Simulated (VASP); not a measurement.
A run of VASP 6.6.1:

Contents of INCAR:

```
SYSTEM = NbW
ALGO = Normal
EDIFF = 1E-8
ENCUT = 520
ISIF = 2
ISMEAR = -1
LASPH = .TRUE.
LCHARG = .FALSE.
LEFG = .TRUE.
LREAL = .FALSE.
LWAVE = .FALSE.
NBANDS = 20
NELM = 100
PREC = Accurate
SIGMA = 0.1
```

Contents of KPOINTS:

```
k-points
0
G
  7 7 4
  0 0 0
```

Contents of POSCAR:

```
NbW
1.0
    1.6438400000     -2.2535000000      0.0190100000
    1.6188600000      2.2357400000     -0.0137500000
    0.0074700000     -0.0331300000      4.6565300000
Nb W
1 1
Direct
    0.0087400000      0.0153600000      0.9999600000
    0.4984800000      0.4872200000      0.4899700000
```

Potentials or basis: VASP PAW LDA potentials, release 64 (Nb_sv, W_sv).

Launch:

```console
$ cat potpaw_LDA.64/Nb_sv/POTCAR potpaw_LDA.64/W_sv/POTCAR > POTCAR
$ mpirun -np 1 vasp_std > vasp.out
```

Hardware: 1 thread of Intel(R) Xeon(R) 6975P-C (Granite Rapids) (shared host).

Q: How long does it take, and how much memory?

A: It took 25 s on 1 thread of Intel(R) Xeon(R) 6975P-C (Granite Rapids) (shared host), peak memory 0.19 GiB. Counts: scf iterations 15, k points 99.
